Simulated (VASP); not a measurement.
# CoPd3 (Pm-3m) in VASP: further runs

The runs below take CoPd3 through single point, with PBEsol.

Program: VASP 6.6.1. These are calculated values, not measurements. Logs are shortened: lines on timing, memory, paths and dates and some standing lists are left out, and cuts for length are marked.

## (1) The cell of the first run

It takes space group Pm-3m (No. 221, cubic). The conventional cell has a = 3.772 Å, b = 3.772 Å, c = 3.772 Å, α = 90.00°, β = 90.00°, γ = 90.00°. Pd (site symmetry 4/mmm) has 8 Pd at 2.67 Å and 4 Co at 2.67 Å within 3.5 Å. Co (site symmetry m-3m) has 12 Pd at 2.67 Å within 3.5 Å.

## (2) Single point, PBEsol, collinear spin, ferromagnetic start (13.41 Å³/atom)

Contents of INCAR:

```
ALGO = Normal
EDIFF = 1E-7
ENCUT = 520
GGA = PS
ISIF = 2
ISMEAR = -1
ISPIN = 2
LASPH = T
LCHARG = F
LMAXMIX = 4
LORBIT = 11
LREAL = F
LWAVE = F
MAGMOM = 0 0 0 2
NBANDS = 32
NELM = 150
PREC = Accurate
SIGMA = 0.05
```

Contents of KPOINTS:

```
k-points
0
Gamma
  7 7 7
```

Contents of POSCAR:

```
CoPd3
1.0
    3.7717737164      0.0000000000      0.0000000000
    0.0000000000      3.7717737164      0.0000000000
    0.0000000000      0.0000000000      3.7717737164
Pd Co
3 1
Direct
    0.5000000000      0.5000000000      0.0000000000
    0.5000000000      0.0000000000      0.5000000000
    0.0000000000      0.5000000000      0.5000000000
    0.0000000000      0.0000000000      0.0000000000
```

Potentials or basis: VASP PAW PBE potentials, release 64 (Pd, Co).

Command:

```bash
cat potpaw_PBE.64/Pd/POTCAR potpaw_PBE.64/Co/POTCAR > POTCAR
mpirun -np 1 vasp_std > vasp.out
```

OUTCAR:

```text
EDIFF = 1E-7
   ENCUT = 520
   GGA = PS
   ISIF = 2
   ISMEAR = -1
   ISPIN = 2
   LASPH = T
   LORBIT = 11
   LREAL = F
   NELM = 150
   PREC = Accurate

 ion  position               nearest neighbor table
   1  0.500  0.500  0.000-   2 2.67   3 2.67   4 2.67   2 2.67   3 2.67   2 2.67   4 2.67   2 2.67
                             3 2.67   4 2.67   3 2.67   4 2.67
   2  0.500  0.000  0.500-   1 2.67   3 2.67   4 2.67   1 2.67   4 2.67   1 2.67   3 2.67   1 2.67
                             3 2.67   4 2.67   4 2.67   3 2.67
   3  0.000  0.500  0.500-   1 2.67   2 2.67   4 2.67   1 2.67   4 2.67   2 2.67   4 2.67   4 2.67
                             1 2.67   2 2.67   1 2.67   2 2.67
   4  0.000  0.000  0.000-   1 2.67   2 2.67   3 2.67   2 2.67   3 2.67   1 2.67   3 2.67   3 2.67
                             1 2.67   2 2.67   2 2.67   1 2.67

  LATTYP: Found a simple cubic cell.
 ALAT       =     3.7717737164

  Lattice vectors:

 A1 = (   3.7717737164,   0.0000000000,   0.0000000000)
 A2 = (   0.0000000000,   3.7717737164,   0.0000000000)
 A3 = (   0.0000000000,   0.0000000000,   3.7717737164)

Analysis of symmetry for initial positions (statically):
=====================================================================
 Subroutine PRICEL returns:
 Original cell was already a primitive cell.

 Routine SETGRP: Setting up the symmetry group for a
 simple cubic supercell.

 Subroutine GETGRP returns: Found 48 space group operations
 (whereof 48 operations were pure point group operations)
 out of a pool of 48 trial point group operations.

The static configuration has the point symmetry O_h .

Analysis of symmetry for dynamics (positions and initial velocities):
=====================================================================
 Subroutine PRICEL returns:
 Original cell was already a primitive cell.

 Routine SETGRP: Setting up the symmetry group for a
 simple cubic supercell.

 Subroutine GETGRP returns: Found 48 space group operations
 (whereof 48 operations were pure point group operations)
 out of a pool of 48 trial point group operations.

The dynamic configuration has the point symmetry O_h .

Analysis of structural, dynamic, and magnetic symmetry:
=====================================================================
 Subroutine PRICEL returns:
[... 131 lines left out ...]
  Thomas-Fermi vector in A             =   2.586997
   LORBIT       =     11    0 simple, 1 ext, 2 COOP (PROOUT), +10 PAW based schemes
   GGA     = PS    functional components
   LHFCALC =     F    Hartree Fock is set to
   AEXX    =    0.0000 exact exchange contribution
   IVDW    =     0    specifies the selected vdW correction
   LEPSILON=     F    determine dielectric tensor
   LRPA    =     F    only Hartree local field effects (RPA)
 spin polarized calculation
  energy-cutoff  :      520.00
  volume of cell :       53.66
 maximum number of plane-waves:      1457
   NGX = 15   NGY = 15   NGZ = 15

 number of electron      38.9999976 magnetization       2.9638897

 Free energy of the ion-electron system (eV)
  ---------------------------------------------------
  ext. energy  EPLUGINS =         0.00000000
  ---------------------------------------------------
  free energy    TOTEN  =       -25.41600616 eV

  energy without entropy =      -25.37130944  energy(sigma->0) =      -25.39365780

 E-fermi :  10.4759     XC(G=0): -13.5868

 val. band max:       10.4640861552   @ k =   0.0000   0.0000   0.0000
 cond. band min:      10.4837152662   @ k =   0.4286   0.2857   0.2857
 fundamental gap:      0.0196291110
 Fermi energy:        10.4758850642

 spin component 1

 k-point     1 :       0.0000    0.0000    0.0000
  band No.  band energies     occupation
      1       2.3447      1.00000
      2       4.0008      1.00000
      3       4.7408      1.00000
      4       4.7408      1.00000
      5       4.7895      1.00000
      6       4.7895      1.00000
[... 669 lines left out ...]
     30      27.6920      0.00000
     31      27.6920      0.00000
 Fermi energy:        10.4758850642

 spin component 2

 k-point     1 :       0.0000    0.0000    0.0000
  band No.  band energies     occupation
      1       2.4017      1.00000
      2       4.1537      1.00000
      3       5.0794      1.00000
      4       5.0794      1.00000
      5       5.1237      1.00000
      6       5.1237      1.00000
[... 669 lines left out ...]
     30      27.6809      0.00000
     31      27.6809      0.00000
 [bands above 31 left out]

------------------------ aborting loop because EDIFF is reached ----------------------------------------

  FORCE on cell =-STRESS in cart. coord.  units (eV):
  Direction    XX          YY          ZZ          XY          YZ          ZX
  --------------------------------------------------------------------------------------
  -------------------------------------------------------------------------------------
  Total        1.3974416      1.3974416      1.3974416      0.0000000      0.0000000      0.0000000
  in kB       41.7260586     41.7260586     41.7260586      0.0000000      0.0000000      0.0000000
  external PRESSURE =      41.7260586 kB  Pullay stress =       0.0000000 kB

 VOLUME and BASIS-vectors are now :
 -----------------------------------------------------------------------------
  energy-cutoff  :      520.00
  volume of cell :       53.66
      direct lattice vectors                 reciprocal lattice vectors
     3.771773716  0.000000000  0.000000000     0.265127252  0.000000000  0.000000000
     0.000000000  3.771773716  0.000000000     0.000000000  0.265127252  0.000000000
     0.000000000  0.000000000  3.771773716     0.000000000  0.000000000  0.265127252

 POSITION                                       TOTAL-FORCE (eV/Angst)
 -----------------------------------------------------------------------------------
      1.88589      1.88589      0.00000         0.000000      0.000000      0.000000
      1.88589      0.00000      1.88589         0.000000      0.000000      0.000000
      0.00000      1.88589      1.88589         0.000000      0.000000      0.000000
      0.00000      0.00000      0.00000         0.000000      0.000000      0.000000
 -----------------------------------------------------------------------------------
    total drift:                                0.000000      0.000000      0.000000

  FREE ENERGIE OF THE ION-ELECTRON SYSTEM (eV)
  ---------------------------------------------------
  free  energy   TOTEN  =       -25.4160061620 eV

  energy  without entropy=      -25.3713094443  energy(sigma->0) =      -25.39365780

 total charge

# of ion       s       p       d       tot
------------------------------------------
    1        0.532   0.581   8.498   9.610
    2        0.532   0.581   8.498   9.610
    3        0.532   0.581   8.498   9.610
    4        0.422   0.403   7.171   7.995
--------------------------------------------------
tot          2.016   2.147  32.663  36.827

 magnetization (x)

# of ion       s       p       d       tot
------------------------------------------
    1       -0.010  -0.031   0.367   0.327
    2       -0.010  -0.031   0.367   0.327
    3       -0.010  -0.031   0.367   0.327
    4        0.003   0.004   1.964   1.971
--------------------------------------------------
tot         -0.028  -0.088   3.066   2.951
```

OSZICAR:

```text
N       E                     dE             d eps       ncg     rms          rms(c)
DAV:   1     0.276885645574E+03    0.27689E+03   -0.17967E+04  2592   0.130E+03
DAV:   2    -0.169614080931E+02   -0.29385E+03   -0.27387E+03  2688   0.312E+02
DAV:   3    -0.285398956411E+02   -0.11578E+02   -0.11257E+02  2976   0.712E+01
DAV:   4    -0.287308593420E+02   -0.19096E+00   -0.19074E+00  3112   0.827E+00
DAV:   5    -0.287381242057E+02   -0.72649E-02   -0.72644E-02  3232   0.163E+00    0.259E+01
DAV:   6    -0.475065558512E+02   -0.18768E+02   -0.12693E+02  2840   0.139E+02    0.526E+01
DAV:   7    -0.264992359304E+02    0.21007E+02   -0.17764E+01  3072   0.665E+01    0.153E+01
DAV:   8    -0.270261556264E+02   -0.52692E+00   -0.12474E+01  3336   0.637E+01    0.184E+01
DAV:   9    -0.257222458072E+02    0.13039E+01   -0.17321E+00  3552   0.155E+01    0.891E+00
DAV:  10    -0.255192477759E+02    0.20300E+00   -0.21340E+00  3368   0.170E+01    0.576E+00
DAV:  11    -0.254433119215E+02    0.75936E-01   -0.11275E-01  3808   0.463E+00    0.293E+00
DAV:  12    -0.254171622358E+02    0.26150E-01   -0.32088E-02  3360   0.318E+00    0.718E-01
DAV:  13    -0.254169501558E+02    0.21208E-03   -0.32636E-03  2992   0.369E-01    0.540E-01
DAV:  14    -0.254160363929E+02    0.91376E-03   -0.12467E-03  3160   0.510E-01    0.165E-01
DAV:  15    -0.254160036877E+02    0.32705E-04   -0.19293E-04  3472   0.894E-02    0.412E-02
DAV:  16    -0.254160067767E+02   -0.30890E-05   -0.68062E-06  4016   0.346E-02    0.205E-02
DAV:  17    -0.254160061996E+02    0.57711E-06   -0.30084E-06  3376   0.205E-02    0.122E-02
DAV:  18    -0.254160061620E+02    0.37593E-07   -0.59856E-07  2352   0.154E-02
   1 F= -.25416006E+02 E0= -.25393658E+02  d E =-.446967E-01  mag=     2.9630
```

stdout:

```text
POSCAR found type information on POSCAR PdCo
 POSCAR found :  2 types and       4 ions
 scaLAPACK will be used
 -----------------------------------------------------------------------------
|                                                                             |
|                                                                             |
|     You enforced a specific xc type in the INCAR file but a different       |
|     I HOPE YOU KNOW WHAT YOU ARE DOING!                                     |
|                                                                             |
 -----------------------------------------------------------------------------

 LDA part: xc-table for (Slater+PW92), standard interpolation
 POSCAR, INCAR and KPOINTS ok, starting setup
 FFT: planning ... GRIDC
 FFT: planning ... GRID_SOFT
 FFT: planning ... GRID
 WAVECAR not read
 entering main loop
```

Wall time 59 s (1 thread of Intel Xeon Platinum 8488C (Sapphire Rapids), shared host); peak memory 0.2 GiB.

What came out:

| Item | Value |
| --- | --- |
| Free energy | -25.4160 eV |
| Pressure | 4.2 GPa |
| Band gap on the k mesh | zero (filled and empty bands overlap) |
| Net moment | 2.96 μB per cell |
| Site moments | Pd +0.33; Co +1.97 μB |
| Valence electrons inside the program's atomic spheres | Pd 9.61; Co 8.00 |

Levels at points of the mesh, in eV from the Fermi level:
Spin up:
```csv
k point,band 19,band 20,band 21,band 22,band 23,band 24
"(0.00, 0.00, 0.00)",0.10,0.10,0.10,2.75,2.75,2.75
```
Spin down:
| k point | band 16 | band 17 | band 18 | band 19 | band 20 | band 21 |
| --- | --- | --- | --- | --- | --- | --- |
| (0.00, 0.00, 0.00) | 0.42 | 0.46 | 0.46 | 0.82 | 0.82 | 0.82 |

Caveat: the cell stands under pressure; the PAW data sets were made with another functional, which shifts forces and pressure a little.

## (3) Single point, PBEsol, collinear spin, ferromagnetic start (13.70 Å³/atom)

This run uses another cell than the first one, of 13.70 Å³/atom.

Contents of INCAR:

```
SYSTEM = CoPd3
ALGO = Normal
EDIFF = 1E-6
ENCUT = 520
GGA = PS
ISIF = 2
ISMEAR = -1
ISPIN = 2
LASPH = .TRUE.
LCHARG = .FALSE.
LMAXMIX = 4
LORBIT = 11
LREAL = .FALSE.
LWAVE = .FALSE.
MAGMOM = 0 0 0 2
NBANDS = 32
NELM = 150
PREC = Accurate
SIGMA = 0.05
```

Contents of KPOINTS:

```
k-points
0
G
  7 7 7
  0 0 0
```

Contents of POSCAR:

```
CoPd3
1.0
    3.7983363783      0.0000000000      0.0000000000
    0.0000000000      3.7983363783      0.0000000000
    0.0000000000      0.0000000000      3.7983363783
Pd Co
3 1
Direct
    0.5000000000      0.5000000000      0.0000000000
    0.5000000000      0.0000000000      0.5000000000
    0.0000000000      0.5000000000      0.5000000000
    0.0000000000      0.0000000000      0.0000000000
```

Potentials or basis: VASP PAW PBE potentials, release 64 (Pd, Co).

Command:

```bash
cat potpaw_PBE.64/Pd/POTCAR potpaw_PBE.64/Co/POTCAR > POTCAR
mpirun -np 1 vasp_std > vasp.out
```

It took 57 s on 1 thread of Intel Xeon Platinum 8488C (Sapphire Rapids), shared host; peak memory 0.2 GiB.

Results (log left out):

```
Free energy                                           : -25.4301 eV
Pressure                                              : -0.3 GPa
Band gap on the k mesh                                : zero (filled and empty bands overlap)
Net moment                                            : 2.98 μB per cell
Site moments                                          : Pd +0.33; Co +1.99 μB
Valence electrons inside the program's atomic spheres : Pd 9.56; Co 7.96
```

Levels at points of the mesh, in eV from the Fermi level:
Spin up:
```csv
k point,band 18,band 19,band 20,band 21,band 22,band 23,band 24,band 25
"(0.00, 0.00, 0.00)",-0.28,0.08,0.08,0.08,2.74,2.74,2.74,10.05
```
Spin down:
| k point | band 15 | band 16 | band 17 | band 18 | band 19 | band 20 | band 21 | band 22 |
| --- | --- | --- | --- | --- | --- | --- | --- | --- |
| (0.00, 0.00, 0.00) | 0.40 | 0.40 | 0.44 | 0.44 | 0.79 | 0.79 | 0.79 | 2.81 |

Caveat: the PAW data sets were made with another functional, which shifts forces and pressure a little.

## (4) Single point, PBEsol, collinear spin, ferromagnetic start (13.99 Å³/atom)

This run uses another cell than the first one, of 13.99 Å³/atom.

Contents of INCAR:

```
PREC = Accurate
ENCUT = 520
EDIFF = 1E-6
ISMEAR = -1
SIGMA = 0.05
LREAL = False
LASPH = True
NELM = 150
ALGO = Normal
ISIF = 2
LWAVE = False
LCHARG = False
ISPIN = 2
MAGMOM = 0 0 0 2
LORBIT = 11
LMAXMIX = 4
GGA = PS
NBANDS = 32
```

Contents of KPOINTS:

```
Automatic mesh
0
Gamma
  7 7 7
```

Contents of POSCAR:

```
CoPd3
1.0
    3.8245326294      0.0000000000      0.0000000000
    0.0000000000      3.8245326294      0.0000000000
    0.0000000000      0.0000000000      3.8245326294
Pd Co
3 1
Direct
    0.5000000000      0.5000000000      0.0000000000
    0.5000000000      0.0000000000      0.5000000000
    0.0000000000      0.5000000000      0.5000000000
    0.0000000000      0.0000000000      0.0000000000
```

Command:

```bash
cat potpaw_PBE.64/Pd/POTCAR potpaw_PBE.64/Co/POTCAR > POTCAR
mpirun -np 1 vasp_std > vasp.out
```

Run time: 51 s. Hardware: 1 thread of Intel Xeon Platinum 8488C (Sapphire Rapids), shared host; peak memory 0.2 GiB.

Results (log left out):

- Free energy: -25.4138 eV
- Pressure: -4.3 GPa
- Band gap on the k mesh: zero (filled and empty bands overlap)
- Net moment: 3.00 μB per cell
- Site moments: Pd +0.33; Co +2.02 μB
- Valence electrons inside the program's atomic spheres: Pd 9.52; Co 7.92

Levels at points of the mesh, in eV from the Fermi level:
Spin up:
| k point | band 17 | band 18 | band 19 | band 20 | band 21 | band 22 | band 23 | band 24 | band 25 | band 26 |
| --- | --- | --- | --- | --- | --- | --- | --- | --- | --- | --- |
| (0.00, 0.00, 0.00) | -0.73 | -0.29 | 0.06 | 0.06 | 0.06 | 2.74 | 2.74 | 2.74 | 9.82 | 10.08 |
Spin down:
| k point | band 14 | band 15 | band 16 | band 17 | band 18 | band 19 | band 20 | band 21 | band 22 | band 23 |
| --- | --- | --- | --- | --- | --- | --- | --- | --- | --- | --- |
| (0.00, 0.00, 0.00) | 0.38 | 0.38 | 0.38 | 0.43 | 0.43 | 0.77 | 0.77 | 0.77 | 2.80 | 2.80 |

Caveat: the cell stands under tension; the PAW data sets were made with another functional, which shifts forces and pressure a little.

## (5) The runs side by side

| cell | gap on the mesh (eV) | pressure (GPa) | moment (μB) |
| --- | --- | --- | --- |
| a = 3.772 Å, 4 atoms | none | 4.2 | 2.96 |
| a = 3.798 Å, 4 atoms | none | -0.3 | 2.98 |
| a = 3.825 Å, 4 atoms | none | -4.3 | 3.00 |

Alike in all rows: task single point; level PBEsol; potentials or basis VASP PAW PBE potentials, release 64 (Pd, Co); spin collinear, ferromagnetic start; k mesh 7 × 7 × 7; cutoff (eV) 520; smearing fermi-dirac 0.05 eV.

Caveats: the PAW data sets were made with another functional, which shifts forces and pressure a little; the cell stands under pressure (at least some runs); the cell stands under tension (at least some runs).

Absolute energies hang on the potentials; compare differences alone.

The gap in the log of VASP goes by the Fermi energy; the results here count the filled bands.